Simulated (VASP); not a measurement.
# CoOs (P-6m2) in VASP: notebook

The runs below take CoOs through single point, with PBEsol.

All numbers are computed with VASP 6.6.1; they aren't measurements. Logs are shortened: lines on timing, memory, paths and dates and some standing lists are left out, and cuts for length are marked.

**1. The cell of the first run**

Symmetry: P-6m2, No. 187, hexagonal system. Conventional cell: a = 2.635 Å, b = 2.635 Å, c = 4.061 Å, α = 90.00°, β = 90.00°, γ = 120.00°. Within 3.3 Å of Co (site symmetry -6m2) lie 6 Os at 2.54 Å and 6 Co at 2.64 Å. Within 3.3 Å of Os (site symmetry -6m2) lie 6 Co at 2.54 Å and 6 Os at 2.64 Å.

**2. Single point, PBEsol (12.21 Å³/atom)**

The input, INCAR:

```
SYSTEM = CoOs
ALGO = Normal
EDIFF = 1E-7
ENCUT = 520
GGA = PS
ISIF = 2
ISMEAR = -1
LASPH = .True.
LCHARG = .False.
LREAL = .False.
LWAVE = .False.
NBANDS = 16
NELM = 80
PREC = Accurate
SIGMA = 0.1
```

The input, KPOINTS:

```
k-points
0
Gamma
  14 14 8
  0 0 0
```

The input, POSCAR:

```
CoOs
1.0
    2.6351711536      0.0000000000      0.0000000000
   -1.3175855768      2.2821251624      0.0000000000
    0.0000000000      0.0000000000      4.0609210312
Co Os
1 1
Direct
    0.6666666667      0.3333333333      0.5000000000
    0.3333333333      0.6666666667      0.0000000000
```

Potentials or basis: VASP PAW PBE potentials, release 64 (Co, Os).

On the command line:

```console
> cat potpaw_PBE.64/Co/POTCAR potpaw_PBE.64/Os/POTCAR > POTCAR
> mpirun -np 1 vasp_std > vasp.out
```

OUTCAR:

```text
SYSTEM = CoOs
   EDIFF = 1E-7
   ENCUT = 520
   GGA = PS
   ISIF = 2
   ISMEAR = -1
   LASPH = .True.
   LREAL = .False.
   NELM = 80
   PREC = Accurate

 ion  position               nearest neighbor table
   1  0.667  0.333  0.500-   2 2.54   2 2.54   2 2.54   2 2.54   2 2.54   2 2.54
   2  0.333  0.667  0.000-   1 2.54   1 2.54   1 2.54   1 2.54   1 2.54   1 2.54

  LATTYP: Found a hexagonal cell.
 ALAT       =     2.6351711536
 C/A-ratio  =     1.5410464044

  Lattice vectors:

 A1 = (   2.6351711536,   0.0000000000,   0.0000000000)
 A2 = (  -1.3175855768,   2.2821251624,   0.0000000000)
 A3 = (   0.0000000000,   0.0000000000,   4.0609210312)

Analysis of symmetry for initial positions (statically):
=====================================================================
 Subroutine PRICEL returns:
 Original cell was already a primitive cell.

 Routine SETGRP: Setting up the symmetry group for a
 hexagonal supercell.

 Subroutine GETGRP returns: Found 12 space group operations
 (whereof 12 operations were pure point group operations)
 out of a pool of 24 trial point group operations.

The static configuration has the point symmetry D_3h.

Analysis of symmetry for dynamics (positions and initial velocities):
=====================================================================
 Subroutine PRICEL returns:
 Original cell was already a primitive cell.

 Routine SETGRP: Setting up the symmetry group for a
 hexagonal supercell.

 Subroutine GETGRP returns: Found 12 space group operations
 (whereof 12 operations were pure point group operations)
 out of a pool of 24 trial point group operations.

The dynamic configuration has the point symmetry D_3h.

 Subroutine INISYM returns: Found 12 space group operations
 (whereof 12 operations are pure point group operations),
 and found     1 'primitive' translations

----------------------------------------------------------------------------------------

                                     Primitive cell

  volume of cell :      24.4215

  direct lattice vectors                    reciprocal lattice vectors
     2.635171154  0.000000000  0.000000000     0.379481993  0.219094031  0.000000000
    -1.317585577  2.282125162  0.000000000     0.000000000  0.438188061  0.000000000
     0.000000000  0.000000000  4.060921031     0.000000000  0.000000000  0.246249556

  length of vectors
     2.635171154  2.635171154  4.060921031     0.438188061  0.438188061  0.246249556

  position of ions in fractional coordinates (direct lattice)
     0.666666667  0.333333333  0.500000000
     0.333333333  0.666666667  0.000000000

  ion indices of the primitive-cell ions
   primitive index   ion index
                 1           1
                 2           2

----------------------------------------------------------------------------------------

 KPOINTS: k-points

Automatic generation of k-mesh.
 Grid dimensions read from file:
 generate k-points for:   14   14    8

 Generating k-lattice:

  Cartesian coordinates                     Fractional coordinates (reciprocal lattice)
     0.027105857  0.015649574  0.000000000     0.071428571  0.000000000  0.000000000
     0.000000000  0.031299147  0.000000000     0.000000000  0.071428571  0.000000000
     0.000000000  0.000000000  0.030781194     0.000000000  0.000000000  0.125000000

  Length of vectors
     0.031299147  0.031299147  0.030781194

  Shift w.r.t. Gamma in fractional coordinates (k-lattice)
     0.000000000  0.000000000  0.000000000

 Subroutine IBZKPT returns following result:
 ===========================================

 Found    120 irreducible k-points:

 Following reciprocal coordinates:
            Coordinates               Weight
  0.000000  0.000000  0.000000      1.000000
  0.071429  0.000000  0.000000      6.000000
  0.142857  0.000000  0.000000      6.000000
  0.214286  0.000000  0.000000      6.000000
  0.285714  0.000000  0.000000      6.000000
  0.357143  0.000000  0.000000      6.000000
[... 16 lines left out ...]
  0.285714  0.285714  0.000000      6.000000
  0.357143  0.285714  0.000000      6.000000
 [... further k-points ...]
   k-points           NKPTS =    120   k-points in BZ     NKDIM =    120   number of bands    NBANDS=     16
   number of dos      NEDOS =    301   number of ions     NIONS =      2
   total plane-waves  NPLWV =  12000
   dimension x,y,z NGX =    20 NGY =   20 NGZ =   30
   dimension x,y,z NGXF=    40 NGYF=   40 NGZF=   60
   ions per type =               1   1
   NGX,Y,Z   is equivalent  to a cutoff of  12.62, 12.62, 12.28 a.u.
   NGXF,Y,Z  is equivalent  to a cutoff of  25.23, 25.23, 24.56 a.u.
 SYSTEM =  CoOs
   PREC   = accura    normal or accurate (medium, high low for compatibility)
   ISTART =      0    job   : 0-new  1-cont  2-samecut
   ICHARG =      2    charge: 1-file 2-atom 10-const
   ISPIN  =      1    spin polarized calculation?
   LNONCOLLINEAR =      F non collinear calculations
   LSORBIT =      F    spin-orbit coupling
   LASPH  =      T    aspherical Exc in radial PAW
   ENCUT  =  520.0 eV  38.22 Ry    6.18 a.u.   4.90  4.90  7.55*2*pi/ulx,y,z
   NELM   =     80;   NELMIN=  2; NELMDL= -5     # of ELM steps
   EDIFF  = 0.1E-06   stopping-criterion for ELM
   LREAL  =      F    real-space projection
   EDIFFG = 0.1E-05   stopping-criterion for IOM
   NSW    =      0    number of steps for IOM
   IBRION =     -1    ionic relax: 0-MD 1-quasi-New 2-CG
   NFREE  =      0    steps in history (QN), initial steepest desc. (CG)
   ISIF   =      2    stress and relaxation
   ISYM   =      2    0-nonsym 1-usesym 2-fastsym
   POTIM  = 0.5000    time-step for ionic-motion
   TEBEG  =    0.0;   TEEND  =   0.0 temperature during run
   PSTRESS=    0.0 pullay stress
   NELECT =      17.0000    total number of electrons
   NUPDOWN=      -1.0000    fix difference up-down
   EMIN   =  10.00;   EMAX   =-10.00  energy-range for DOS
   EFERMI =   0.00;   METHOD = LEGACY
   ISMEAR =    -1;   SIGMA  =   0.10  broadening in eV -4-tet -1-fermi 0-gaus
   EFERMI_NEDOS =   21; number of points for ismear=-14 and -15
   IALGO  =     38    algorithm
   IMIX   =      4    mixing-type and parameters
     AMIX     =   0.40;   BMIX     =  1.00
     AMIX_MAG =   1.60;   BMIX_MAG =  1.00
  volume/ion in A,a.u.               =      12.21        82.40
  Fermi-wavevector in a.u.,A,eV,Ry     =   1.450887  2.741778 28.641250  2.105072
  Thomas-Fermi vector in A             =   2.568447
   LORBIT       =      0    0 simple, 1 ext, 2 COOP (PROOUT), +10 PAW based schemes
   GGA     = PS    functional components
   LHFCALC =     F    Hartree Fock is set to
   AEXX    =    0.0000 exact exchange contribution
   IVDW    =     0    specifies the selected vdW correction
   LEPSILON=     F    determine dielectric tensor
   LRPA    =     F    only Hartree local field effects (RPA)
 non-spin polarized calculation
  energy-cutoff  :      520.00
  volume of cell :       24.42
 maximum number of plane-waves:       687
 NGX is ok and might be reduce to    20
   NGX =  9   NGY =  9   NGZ = 15

 number of electron      17.0000000 magnetization

 Free energy of the ion-electron system (eV)
  ---------------------------------------------------
  ext. energy  EPLUGINS =         0.00000000
  ---------------------------------------------------
  free energy    TOTEN  =       -19.74731239 eV

  energy without entropy =      -19.65676587  energy(sigma->0) =      -19.70203913

 E-fermi :   9.8740     XC(G=0): -13.9934

 val. band max:        9.8702966195   @ k =   0.4286   0.0714   0.0000
 cond. band min:       9.8816070348   @ k =   0.2857   0.2857   0.0000
 fundamental gap:      0.0113104153
 Fermi energy:         9.8740412524

 k-point     1 :       0.0000    0.0000    0.0000
  band No.  band energies     occupation
      1      -0.4740      2.00000
      2       3.2002      2.00000
      3       7.0809      2.00000
      4       7.0809      2.00000
      5       7.8996      2.00000
      6       8.3265      2.00000
[... 8 lines left out ...]
     15      30.9692      0.00000
     16      31.9891      0.00000

 k-point     2 :       0.0714    0.0000    0.0000
  band No.  band energies     occupation
      1      -0.2582      2.00000
      2       3.3504      2.00000
      3       6.8097      2.00000
      4       7.2789      2.00000
      5       8.0450      2.00000
      6       8.1953      2.00000
[... 8 lines left out ...]
     15      29.7706      0.00000
     16      30.8056      0.00000

 k-point     3 :       0.1429    0.0000    0.0000
  band No.  band energies     occupation
      1       0.3518      2.00000
      2       3.7533      2.00000
      3       6.2941      2.00000
      4       7.4483      2.00000
      5       7.8460      2.00000
      6       8.0448      2.00000
[... 8 lines left out ...]
     15      28.0052      0.00000
     16      28.9592      0.00000

 k-point     4 :       0.2143    0.0000    0.0000
  band No.  band energies     occupation
      1       1.2353      2.00000
      2       4.1707      2.00000
      3       5.9759      2.00000
      4       6.3747      2.00000
      5       7.7685      2.00000
      6       7.9537      2.00000
[... 8 lines left out ...]
     15      27.1584      0.00000
     16      28.6778      0.00000
[... 324 lines left out ...]
 k-point    22 :       0.3571    0.2143    0.0000
  band No.  band energies     occupation
      1       4.1687      2.00000
      2       4.4594      2.00000
      3       5.3015      2.00000
      4       6.2758      2.00000
      5       6.4554      2.00000
      6       7.7923      2.00000
[... 8 lines left out ...]
     15      22.1754      0.00000
     16      25.3955      0.00000

 k-point    23 :       0.2857    0.2857    0.0000
  band No.  band energies     occupation
      1       4.5466      2.00000
      2       4.7917      2.00000
      3       5.3020      2.00000
      4       5.8249      2.00000
      5       6.3187      2.00000
      6       7.7724      2.00000
[... 8 lines left out ...]
     15      22.6523      0.00000
     16      25.7905      0.00000

 k-point    24 :       0.3571    0.2857    0.0000
  band No.  band energies     occupation
      1       4.5403      2.00000
      2       4.9197      2.00000
      3       5.4445      2.00000
      4       5.8893      2.00000
      5       6.2115      2.00000
      6       7.7273      2.00000
[... 8 lines left out ...]
     15      23.9360      0.00000
     16      25.1025      0.00000

 [... further k-points ...]

------------------------ aborting loop because EDIFF is reached ----------------------------------------

  FORCE on cell =-STRESS in cart. coord.  units (eV):
  Direction    XX          YY          ZZ          XY          YZ          ZX
  --------------------------------------------------------------------------------------
  -------------------------------------------------------------------------------------
  Total       -0.2142966     -0.2142966     -0.2882382     -0.0000000     -0.0000000      0.0000000
  in kB      -14.0589576    -14.0589576    -18.9099037     -0.0000000     -0.0000000      0.0000000
  external PRESSURE =     -15.6759396 kB  Pullay stress =       0.0000000 kB

 VOLUME and BASIS-vectors are now :
 -----------------------------------------------------------------------------
  energy-cutoff  :      520.00
  volume of cell :       24.42
      direct lattice vectors                 reciprocal lattice vectors
     2.635171154  0.000000000  0.000000000     0.379481993  0.219094031  0.000000000
    -1.317585577  2.282125162  0.000000000     0.000000000  0.438188061  0.000000000
     0.000000000  0.000000000  4.060921031     0.000000000  0.000000000  0.246249556

 POSITION                                       TOTAL-FORCE (eV/Angst)
 -----------------------------------------------------------------------------------
      1.31759      0.76071      2.03046        -0.000000      0.000000      0.000000
     -0.00000      1.52142      0.00000         0.000000      0.000000      0.000000
 -----------------------------------------------------------------------------------
    total drift:                               -0.000000      0.000000      0.000000

  FREE ENERGIE OF THE ION-ELECTRON SYSTEM (eV)
  ---------------------------------------------------
  free  energy   TOTEN  =       -19.7473123936 eV

  energy  without entropy=      -19.6567658741  energy(sigma->0) =      -19.70203913
```

Run time: 58 s. Hardware: 1 thread of Intel Xeon Platinum 8488C (Sapphire Rapids), shared host; peak memory 0.18 GiB.

What came out:

```yaml
Free_energy: -19.7473 eV
Pressure: -1.6 GPa
Band_gap_on_the_k_mesh: zero (an odd number of electrons rules out a gap without spin polarisation)
```

Stress tensor (GPa, compression positive):
```
-1.41  0.00  0.00
 0.00 -1.41  0.00
 0.00  0.00 -1.89
```

Caveat: the PAW data sets were made with another functional, which shifts forces and pressure a little; spin-orbit coupling is left out, which moves the levels of the heavy elements; the run has no spin polarisation. Spin polarisation is off, so any magnetic state and its effect on volume and gap are missing.

(Continued in part 2 of 2.)
